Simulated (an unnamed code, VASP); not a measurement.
# Cross-check of BeTe between VASP and the unnamed code

Aim: how closely do two programs agree when they are given the same cell, functional and k mesh?

Calculated with the unnamed code; plane waves, with VASP 6.6.1 beside it; band structure at LDA, band structure at r2SCAN and dielectric response at LDA.

The database entry behind the starting cell differs from later determinations by our own check (an axis about 1.5 % short against later determinations), so it need not match the best structure at ambient conditions.

**1. The starting structure**

It takes space group F-43m (No. 216, cubic). The conventional cell has a = 5.540 Å, b = 5.540 Å, c = 5.540 Å, α = 90.00°, β = 90.00°, γ = 90.00°. Nearest to Te lie 4 Be at 2.40 Å. Nearest to Be lie 4 Te at 2.40 Å. Farther neighbours and most contacts between anions are not listed.

Structure file:

```cif
data_structure
_symmetry_space_group_name_H-M 'P 1'
_symmetry_Int_Tables_number 1
_cell_length_a 3.9174
_cell_length_b 3.9174
_cell_length_c 3.9174
_cell_angle_alpha 60.000
_cell_angle_beta 60.000
_cell_angle_gamma 60.000
_cell_volume 42.51
loop_
_atom_site_label
_atom_site_type_symbol
_atom_site_fract_x
_atom_site_fract_y
_atom_site_fract_z
_atom_site_occupancy
Te1 Te 0.75000 0.75000 0.75000 1
Be2 Be 0.00000 0.00000 0.00000 1
```

**2. The unnamed code: band structure, LDA**

The unnamed code runs on its default PAW (the set named soft_2) files.

The same path points are solved in both programs, so levels can be compared one by one.

input.yaml

```yaml
crystal:
  lattice:
    - [0.0, 2.77, 2.77]
    - [2.77, 0.0, 2.77]
    - [2.77, 2.77, 0.0]
  atoms:
    - { symbol: Te, position: [0.75, 0.75, 0.75] }
    - { symbol: Be, position: [0.0, 0.0, 0.0] }
hamiltonian:
  xc: lda
  pseudopotentials: { kind: paw }
kpoints:
  mp_grid: { grid: [6, 6, 6] }
  band_path:
    path:
      - [0.0, 0.0, 0.0]
      - [0.16667, 0.0, 0.16667]
      - [0.33333, 0.0, 0.33333]
      - [0.5, 0.0, 0.5]
      - [0.5, 0.08333, 0.58333]
      - [0.5, 0.19444, 0.69444]
      - [0.5, 0.25, 0.75]
      - [0.45833, 0.29167, 0.75]
      - [0.40278, 0.34722, 0.75]
      - [0.375, 0.375, 0.75]
      - [0.20833, 0.20833, 0.41667]
      - [0.08333, 0.08333, 0.16667]
      - [0.0, 0.0, 0.0]
      - [0.22222, 0.22222, 0.22222]
      - [0.38889, 0.38889, 0.38889]
      - [0.51389, 0.47222, 0.51389]
      - [0.55556, 0.38889, 0.55556]
      - [0.61111, 0.27778, 0.61111]
      - [0.61111, 0.25, 0.63889]
      - [0.56944, 0.25, 0.68056]
      - [0.51389, 0.25, 0.73611]
      - [0.5, 0.27778, 0.72222]
      - [0.5, 0.38889, 0.61111]
      - [0.5, 0.47222, 0.52778]
      - [0.48611, 0.48611, 0.52778]
      - [0.43056, 0.43056, 0.63889]
      - [0.38889, 0.38889, 0.72222]
      - [0.59722, 0.19444, 0.59722]
      - [0.55556, 0.11111, 0.55556]
      - [0.5, 0.0, 0.5]
    npoints: 1
scf:
  occupations: { method: gaussian, width: 0.03 }
  n_extra_bands: 7
output:
  forces: true
  stress: true
  eigenvalues: true
```

The run is started by

```sh
> dft run input.yaml --threads 2 --pin off --max-ram 4608MiB --backend cpu --events-out ev --progress --plain --runs-dir out
```

Numbers of over 12 decimals in the logs are rounded to 6 here.

What it wrote:

```text
scf.n_extra_bands = 7 over 9 filled bands (N_el = 18.0): the run solves 16 bands
Engine: dft, x86_64-unknown-linux-gnu
Pseudopotentials: kind: paw
Pseudopotential: Te, paw, valence charge 16, recommended cutoff 420 eV (normal), Te.paw
Pseudopotential: Be, paw, valence charge 2, recommended cutoff 420 eV (normal), Be.paw
Functional definition: SPW92
  exchange = slater_x
  correlation = pw_c
Crystal: 2 atoms, lattice volume = 42.508 Å³
Basis set: ecut = 420 eV, 869 PW (Γ)
Bands: 16, of which v1, the nominal top of the filled ones, is band 9 counted from 1 (8 counted from 0)
Symmetry: 24 space group operations
Space group: F-43m (ITA 216), of the structure as read, at distance tolerance 3.5e-5 Å
k-points: 16 of 216 (time reversal used)
Non-local potential: Te, projectors of the file, l = 0: 2, l = 1: 2, l = 2: 2, l = 3: 2
Non-local potential: Be, projectors of the file, l = 0: 2, l = 1: 2, l = 2: 1
PAW form: soft (Blöchl's): semilocal exchange-correlation on the pseudo side does not see the compensation charge
PAW frozen core: Te, regenerated for the run's functional, and the local potential with it (the file was generated under x = pbe(κ = 0.804, μ = 0.219515), c = pbe(β = 0.066725))
PAW frozen core: Be, regenerated for the run's functional, and the local potential with it (the file was generated under x = pbe(κ = 0.804, μ = 0.219515), c = pbe(β = 0.066725))
PAW one-centre angular grid: Te, 590 points (default); XC on 64 Gauss nodes
PAW one-centre angular grid: Be, 110 points (default); XC on 64 Gauss nodes
Initial density: superposition of atomic densities (neutral atoms: chi_scale 0, normalization atom), corrected by the library's trained network
Initial wavefunctions: pseudopotential atomic-orbital guess
Functional: x = slater, c = lda
SCF iter   1: F=—  HF=-6916.147486 eV  |F-HF|=—  |Δ(HF+E_count)|=         —  Δρ=4.84e-3  dr2=7.91e-3  ethr=1.77e-3  ⟨swp⟩=6.4  Hψ=1593  notcnv=0  defer=2
preconditioner: auto → none  [insulator: Δε(μ)=1.801 eV  Ē_g=12.897 eV  σ=0.030 eV  W_gap=1.00  n_scr=14 (ndim 8)  ℏωp=16.1 eV  f_vac=0.007  D(μ)=0.00/eV (n_scr^D=0)  ε∞_Penn≈2.6]
SCF iter   2: F=—  HF=-6916.144811 eV  |F-HF|=—  |Δ(HF+E_count)|=   2.68e-3  Δρ=2.00e-3  dr2=6.63e-4  ethr=4.40e-5  ⟨swp⟩=2.1  Hψ=464  notcnv=0  defer=40
SCF iter   3: F=—  HF=-6916.144476 eV  |F-HF|=—  |Δ(HF+E_count)|=   3.35e-4  Δρ=7.64e-4  dr2=1.09e-4  ethr=3.68e-6  ⟨swp⟩=2.0  Hψ=355  notcnv=0  defer=40
SCF iter   4: F=—  HF=-6916.144461 eV  |F-HF|=—  |Δ(HF+E_count)|=   1.46e-5  Δρ=1.22e-4  dr2=3.97e-6  ethr=6.05e-7  ⟨swp⟩=1.9  Hψ=270  notcnv=0  defer=40
SCF iter   5: F=—  HF=-6916.144462 eV  |F-HF|=—  |Δ(HF+E_count)|=   6.20e-7  Δρ=1.46e-5  dr2=8.43e-8  ethr=2.21e-8  ⟨swp⟩=2.2  Hψ=360  notcnv=0  defer=40
SCF iter   6: F=-6916.144462 eV  HF=-6916.144462 eV  |F-HF|=3.64e-12  |Δ(HF+E_count)|=   1.23e-8  Δρ=9.83e-7  dr2=2.40e-10  ethr=4.69e-10  ⟨swp⟩=6.8  Hψ=1209  notcnv=0
SCF 1 converged in 6 iterations: F = -6916.144462 eV  dr2 = 2.40e-10
  greatest PAW one-centre occupation: 0.999 electrons in one spin orbital (limit 2), on the Te atom at site 0 (counted from 0), in its partial waves of l = 2
NSCF: frozen V_eff on 30 k-points
SCF converged after 6 iterations
Free energy (F): -6916.144462 eV
Harris-Foulkes:  -6916.144462 eV  (|F-HF|=3.64e-12)
Internal energy: -6916.144462 eV  (E = F + TS)
E sigma→0 (E₀):  -6916.144462 eV
Fermi energy:    8.709907 eV
--- Per-component energies (eV) ---
  E_band       = -262.046537
  E_kinetic    = 202.529419
  E_local      = -1335.446621  (includes V_loc(G=0)·N_el)
  E_nonlocal   = -299.241958
  E_hartree    = 840.805645
  E_xc         = -143.472375
  E_vxc        = -125.807995  (∫ρ·V_xc dr)
  E_paw        = -4566.111504  (= ΣΔE_a)
  E_vpaw       = -385.690884  (= ΣTr[D̂ρ^β])
  E_aug_tail   = -0.000224  (compensation charges beyond the density's cutoff)
  E_ewald      = -1615.915793
  E_core_change = 0.708948  (= ΣΔE_core)
  E_smearing   = -0.000000  (= −TS)
  E_closure    = -0.000000  (closes the sum)
  Σ components = -6916.144462   (vs F -6916.144462, Δ=0.00e0)
--- Forces (eV/Å), atoms counted from 1 ---
  atom   1  Te    -0.00000000     0.00000000     0.00000000
  atom   2  Be    -0.00000000     0.00000000    -0.00000000
  max |Σ_I F_I| component: 3.19e-16 eV/Å
--- Stress (GPa, compression-positive) ---
        0.553571      -0.000000      -0.000000
        0.000000       0.553571       0.000000
       -0.000000       0.000000       0.553571
  P = ⅓ Tr σ = 0.5536 GPa (5.536 kbar)
--- Band table (eV; the first three rows and the last of 16) ---
  k-point 0: bands = [... 5 lower, -4.8529, 7.8255, 7.8255, 7.8255, 11.4036, 11.4036, 11.4036, 11.8784, ... 3 higher]
  k-point 1: bands = [... 5 lower, -4.5784, 5.7314, 7.4157, 7.4157, 11.3510, 11.9798, 11.9798, 13.8303, ... 3 higher]
  k-point 2: bands = [... 5 lower, -3.8859, 3.1414, 6.8405, 6.8405, 11.1151, 12.4449, 12.4449, 15.5446, ... 3 higher]
  k-point 15: bands = [... 5 lower, -2.8532, 2.8606, 4.2117, 4.5096, 11.4479, 12.0962, 15.2687, 15.6403, ... 3 higher]
```

Elapsed: 1.2 s, on 2 threads of Intel Xeon 6975P-C (Granite Rapids), shared host; peak memory 0.32 GiB; 1.7 s of CPU time.

**3. VASP: band structure, LDA**

The same cell, functional (in two slightly different forms), mesh and smearing now go to VASP, with its own data sets and cutoff.

Lines of VASP's logs that name or quote its potential files are left out.

INCAR

```
SYSTEM = BeTe
PREC = Accurate
ENCUT = 350
EDIFF = 1E-06
NELM = 100
ISMEAR = 0
SIGMA = 0.03
LREAL = .FALSE.
ALGO = Normal
GGA = CA
NBANDS = 16
LORBIT = 11
LWAVE = .FALSE.
LCHARG = .FALSE.
KPAR = 4
```

POSCAR

```
BeTe
1.0
    0.0000000000      2.7700000000      2.7700000000
    2.7700000000      0.0000000000      2.7700000000
    2.7700000000      2.7700000000      0.0000000000
Te Be
1 1
Direct
    0.7500000000      0.7500000000      0.7500000000
    0.0000000000      0.0000000000      0.0000000000
```

KPOINTS

```
Automatic mesh
0
Gamma
6 6 6
0 0 0
```

KPOINTS_OPT

```
Line mode
10
Line-mode
Reciprocal
  0.00000000   0.00000000   0.00000000 GAMMA
  0.50000000   0.00000000   0.50000000 X

  0.50000000   0.00000000   0.50000000 X
  0.50000000   0.25000000   0.75000000 W

  0.50000000   0.25000000   0.75000000 W
  0.37500000   0.37500000   0.75000000 K

  0.37500000   0.37500000   0.75000000 K
  0.00000000   0.00000000   0.00000000 GAMMA

  0.00000000   0.00000000   0.00000000 GAMMA
  0.50000000   0.50000000   0.50000000 L

  0.50000000   0.50000000   0.50000000 L
  0.62500000   0.25000000   0.62500000 U

  0.62500000   0.25000000   0.62500000 U
  0.50000000   0.25000000   0.75000000 W

  0.50000000   0.25000000   0.75000000 W
  0.50000000   0.50000000   0.50000000 L

  0.50000000   0.50000000   0.50000000 L
  0.37500000   0.37500000   0.75000000 K

  0.62500000   0.25000000   0.62500000 U
  0.50000000   0.00000000   0.50000000 X
```

PAW data sets: Te and Be (LDA family, release 64).

The run is started by

```sh
> mpirun -np 4 vasp_std
```

What it wrote:

```text
[banner, memory and clock lines left out]
running    4 mpi-ranks, on    1 nodes
 distrk:  each k-point on    1 cores,    4 groups
 distr:  one band on    1 cores,    1 groups

 POSCAR found type information on POSCAR TeBe
 POSCAR found :  2 types and       2 ions
 LDA part: xc-table for (Slater(with rela. corr.)+CA(PZ))
 , standard interpolation
 POSCAR, INCAR and KPOINTS ok, starting setup
 FFT: planning ... GRIDC
 FFT: planning ... GRID_SOFT
 FFT: planning ... GRID
 WAVECAR not read
 entering main loop
       N       E                     dE             d eps       ncg     rms          rms(c)
DAV:   1     0.143116474648E+02    0.14312E+02   -0.25682E+03   512   0.298E+02
DAV:   2    -0.805941822154E+01   -0.22371E+02   -0.20832E+02   688   0.644E+01
DAV:   3    -0.893386251811E+01   -0.87444E+00   -0.87348E+00   616   0.125E+01
DAV:   4    -0.894341145810E+01   -0.95489E-02   -0.95484E-02   736   0.149E+00
DAV:   5    -0.894357676548E+01   -0.16531E-03   -0.16531E-03   624   0.187E-01    0.454E+00
DAV:   6    -0.877405611684E+01    0.16952E+00   -0.16522E-01   672   0.108E+00    0.264E+00
DAV:   7    -0.871853551802E+01    0.55521E-01   -0.12154E-01   624   0.107E+00    0.481E-01
DAV:   8    -0.871782175240E+01    0.71377E-03   -0.66404E-03   632   0.329E-01    0.111E-01
DAV:   9    -0.871788604612E+01   -0.64294E-04   -0.24157E-04   728   0.702E-02    0.399E-02
DAV:  10    -0.871788985042E+01   -0.38043E-05   -0.16311E-05   616   0.149E-02    0.161E-02
DAV:  11    -0.871788926957E+01    0.58085E-06   -0.15426E-06   664   0.478E-03
   1 F= -.87178893E+01 E0= -.87178893E+01  d E =-.332965E-25
 Start KPOINTS_OPT (optional k-point list driver)
k-point batch [1-16\100]
       N       E                     dE             ncg
DAV:   1     0.451263660507E+03   -0.23225E+04      512
DAV:   2     0.994638106190E+02   -0.35180E+03      704
DAV:   3     0.861488280020E+02   -0.13315E+02      656
DAV:   4     0.860113320557E+02   -0.13750E+00      696
DAV:   5     0.860086681813E+02   -0.26639E-02      656
DAV:   6     0.860086020624E+02   -0.66119E-04      712
DAV:   7     0.860086002706E+02   -0.17918E-05      640
DAV:   8     0.860086002195E+02   -0.51097E-07      568
[...]
k-point batch [97-100\100]
       N       E                     dE             ncg
DAV:   1     0.289820482653E+04   -0.92447E+03      128
DAV:   2     0.281695325931E+04   -0.81252E+02      168
DAV:   3     0.281425558943E+04   -0.26977E+01      176
DAV:   4     0.281422136911E+04   -0.34220E-01      168
DAV:   5     0.281422059209E+04   -0.77703E-03      176
DAV:   6     0.281422057090E+04   -0.21183E-04      144
DAV:   7     0.281422057027E+04   -0.63634E-06      184
```

Hardware: 4 MPI ranks of AMD EPYC 7R43 (Zen 3), shared host.

OUTCAR, selected parts (step 3):

```text
ion  position               nearest neighbor table
   1  0.750  0.750  0.750-   2 2.40   2 2.40   2 2.40   2 2.40
   2  0.000  0.000  0.000-   1 2.40   1 2.40   1 2.40   1 2.40

  LATTYP: Found a face centered cubic cell.
 ALAT       =     5.5400000000

 Subroutine GETGRP returns: Found 24 space group operations
 (whereof 24 operations were pure point group operations)

The static configuration has the point symmetry T_d .

 Found     16 irreducible k-points:

   k-points           NKPTS =     16   k-points in BZ     NKDIM =     16   number of bands    NBANDS=     16

   dimension x,y,z NGX =    24 NGY =   24 NGZ =   24
   dimension x,y,z NGXF=    48 NGYF=   48 NGZF=   48

   ENCUT  =  350.0 eV  25.72 Ry    5.07 a.u.   5.98  5.98  5.98*2*pi/ulx,y,z

   NELECT =       8.0000    total number of electrons

 k-points in reciprocal lattice and weights: Automatic mesh
   0.00000000  0.00000000  0.00000000       0.005
   0.16666667  0.00000000  0.00000000       0.037
   0.33333333  0.00000000  0.00000000       0.037
   0.50000000  0.00000000  0.00000000       0.019
   0.16666667  0.16666667  0.00000000       0.028
   0.33333333  0.16666667  0.00000000       0.111
   0.50000000  0.16666667  0.00000000       0.111
  -0.33333333  0.16666667  0.00000000       0.111
  -0.16666667  0.16666667  0.00000000       0.056
[...]
-0.33333333  0.33333333  0.16666667       0.111
  -0.33333333  0.50000000  0.16666667       0.056

 average (electrostatic) potential at core
       1 -89.1409       2 -31.5646

 E-fermi :   5.7271

 k-point     1 :       0.0000    0.0000    0.0000
  band No.  band energies     occupation
      1      -7.1380      2.00000
      2       5.5143      2.00000
      3       5.5143      2.00000
      4       5.5143      2.00000
      5       9.0547      0.00000
      6       9.0547      0.00000
      7       9.0547      0.00000
      8       9.6039      0.00000
      9      13.7668      0.00000
    ...

 k-point     2 :       0.1667    0.0000    0.0000
  band No.  band energies     occupation
      1      -6.8616      2.00000
      2       3.4170      2.00000
      3       5.1015      2.00000
      4       5.1015      2.00000
      5       9.0256      0.00000
      6       9.6305      0.00000
      7       9.6305      0.00000
      8      11.5251      0.00000
      9      14.3526      0.00000
    ...

 k-point     3 :       0.3333    0.0000    0.0000
  band No.  band energies     occupation
      1      -6.1630      2.00000
      2       0.8187      2.00000
      3       4.5235      2.00000
      4       4.5235      2.00000
      5       8.7937      0.00000
      6      10.0887      0.00000
      7      10.0887      0.00000
      8      13.2094      0.00000
      9      14.9654      0.00000
    ...

  Total        0.2218394      0.2218394      0.2218394     -0.0000000      0.0000000      0.0000000
  in kB        8.3614167      8.3614167      8.3614167     -0.0000000      0.0000000      0.0000000
  external PRESSURE =       8.3614167 kB  Pullay stress =       0.0000000 kB

  energy-cutoff  :      350.00
  volume of cell :       42.51
      direct lattice vectors                 reciprocal lattice vectors
     0.000000000  2.770000000  2.770000000    -0.180505415  0.180505415  0.180505415
     2.770000000  0.000000000  2.770000000     0.180505415 -0.180505415  0.180505415
     2.770000000  2.770000000  0.000000000     0.180505415  0.180505415 -0.180505415

 POSITION                                       TOTAL-FORCE (eV/Angst)
 -----------------------------------------------------------------------------------
      4.15500      4.15500      4.15500        -0.000000      0.000000      0.000000
      0.00000      0.00000      0.00000         0.000000     -0.000000     -0.000000
 -----------------------------------------------------------------------------------
    total drift:                               -0.000000     -0.000000     -0.000000

  FREE ENERGIE OF THE ION-ELECTRON SYSTEM (eV)
  ---------------------------------------------------
  free  energy   TOTEN  =        -8.7178892696 eV

  energy  without entropy=       -8.7178892696  energy(sigma->0) =       -8.71788927

 total charge
# of ion       s       p       d       tot
------------------------------------------
    1        1.336   2.175   0.038   3.550
    2        0.378   0.614   0.000   0.992
--------------------------------------------------
tot          1.714   2.790   0.038   4.541

[... 3 further parts left out ...]
```

The run ends at a pressure of 0.84 GPa.

**4. Side by side**

Known differences besides the PAW data sets themselves: the two LDA forms differ slightly; the data sets hold 18 valence electrons in the unnamed code (default PAW (the set named soft_2) files) and 8 in VASP; the cutoff is 420 eV in the unnamed code and 350 eV in VASP; the unnamed code makes its cores anew for this functional, VASP keeps those of its LDA data sets. Total energies have different zeros and are not compared.

The two programs side by side:

| quantity | unnamed code | VASP | difference |
| --- | --- | --- | --- |
| pressure (GPa) | 0.55 | 0.84 | -0.28 |
| gap over the path points (eV) | 1.769 | 1.748 | +0.020 |

Levels at points of the path, from each program's valence-band top (eV; 3 filled, then empty):

| k (reciprocal lattice) | unnamed code | VASP |
| --- | --- | --- |
| 0.000 0.000 0.000 | 0.00 0.00 0.00 3.58 3.58 3.58 | 0.00 0.00 0.00 3.54 3.54 3.54 |
| 0.167 0.000 0.167 | -1.74 -1.09 -1.09 2.95 5.20 5.21 | -1.74 -1.10 -1.10 2.92 5.17 5.17 |
| 0.333 0.000 0.333 | -4.14 -2.36 -2.36 2.13 3.42 7.98 | -4.14 -2.37 -2.37 2.11 3.38 7.92 |
| 0.500 0.000 0.500 | -5.33 -2.82 -2.82 1.77 2.62 9.97 | -5.35 -2.83 -2.83 1.75 2.58 9.91 |
| 0.500 0.083 0.583 | -5.23 -3.08 -3.01 2.29 3.09 9.25 | -5.25 -3.09 -3.02 2.27 3.05 9.22 |
| 0.500 0.194 0.694 | -4.86 -3.79 -3.39 4.18 4.75 6.77 | -4.88 -3.80 -3.40 4.15 4.70 6.74 |
| 0.500 0.250 0.750 | -4.73 -3.97 -3.45 5.25 5.49 5.60 | -4.75 -3.98 -3.47 5.21 5.42 5.58 |
| 0.458 0.292 0.750 | -4.80 -4.02 -3.17 4.11 5.43 6.44 | -4.82 -4.04 -3.19 4.08 5.38 6.42 |
| 0.403 0.347 0.750 | -4.92 -4.14 -2.51 2.79 5.30 7.71 | -4.94 -4.16 -2.52 2.76 5.25 7.66 |
| 0.375 0.375 0.750 | -4.94 -4.16 -2.38 2.59 5.28 8.05 | -4.96 -4.18 -2.40 2.56 5.23 7.99 |

Among the levels compared (up to four filled and three empty ones at each point), filled levels agree within 19 meV and empty ones within 66 meV.

(Part 1 of 2 ends here.)

[Lines on the potential files, build, host, timing and source positions are cut from VASP's logs without a mark.]

[Logs are printed without paths, hosts, clocks, repeated set-up lines and the standing remarks that a program may print on its own settings, such as how far it seeks lower states.]

[Hosts, paths, dates, database ids (printed as entryN), source tags and the programs' standing remarks are cut or masked in the printed files.]
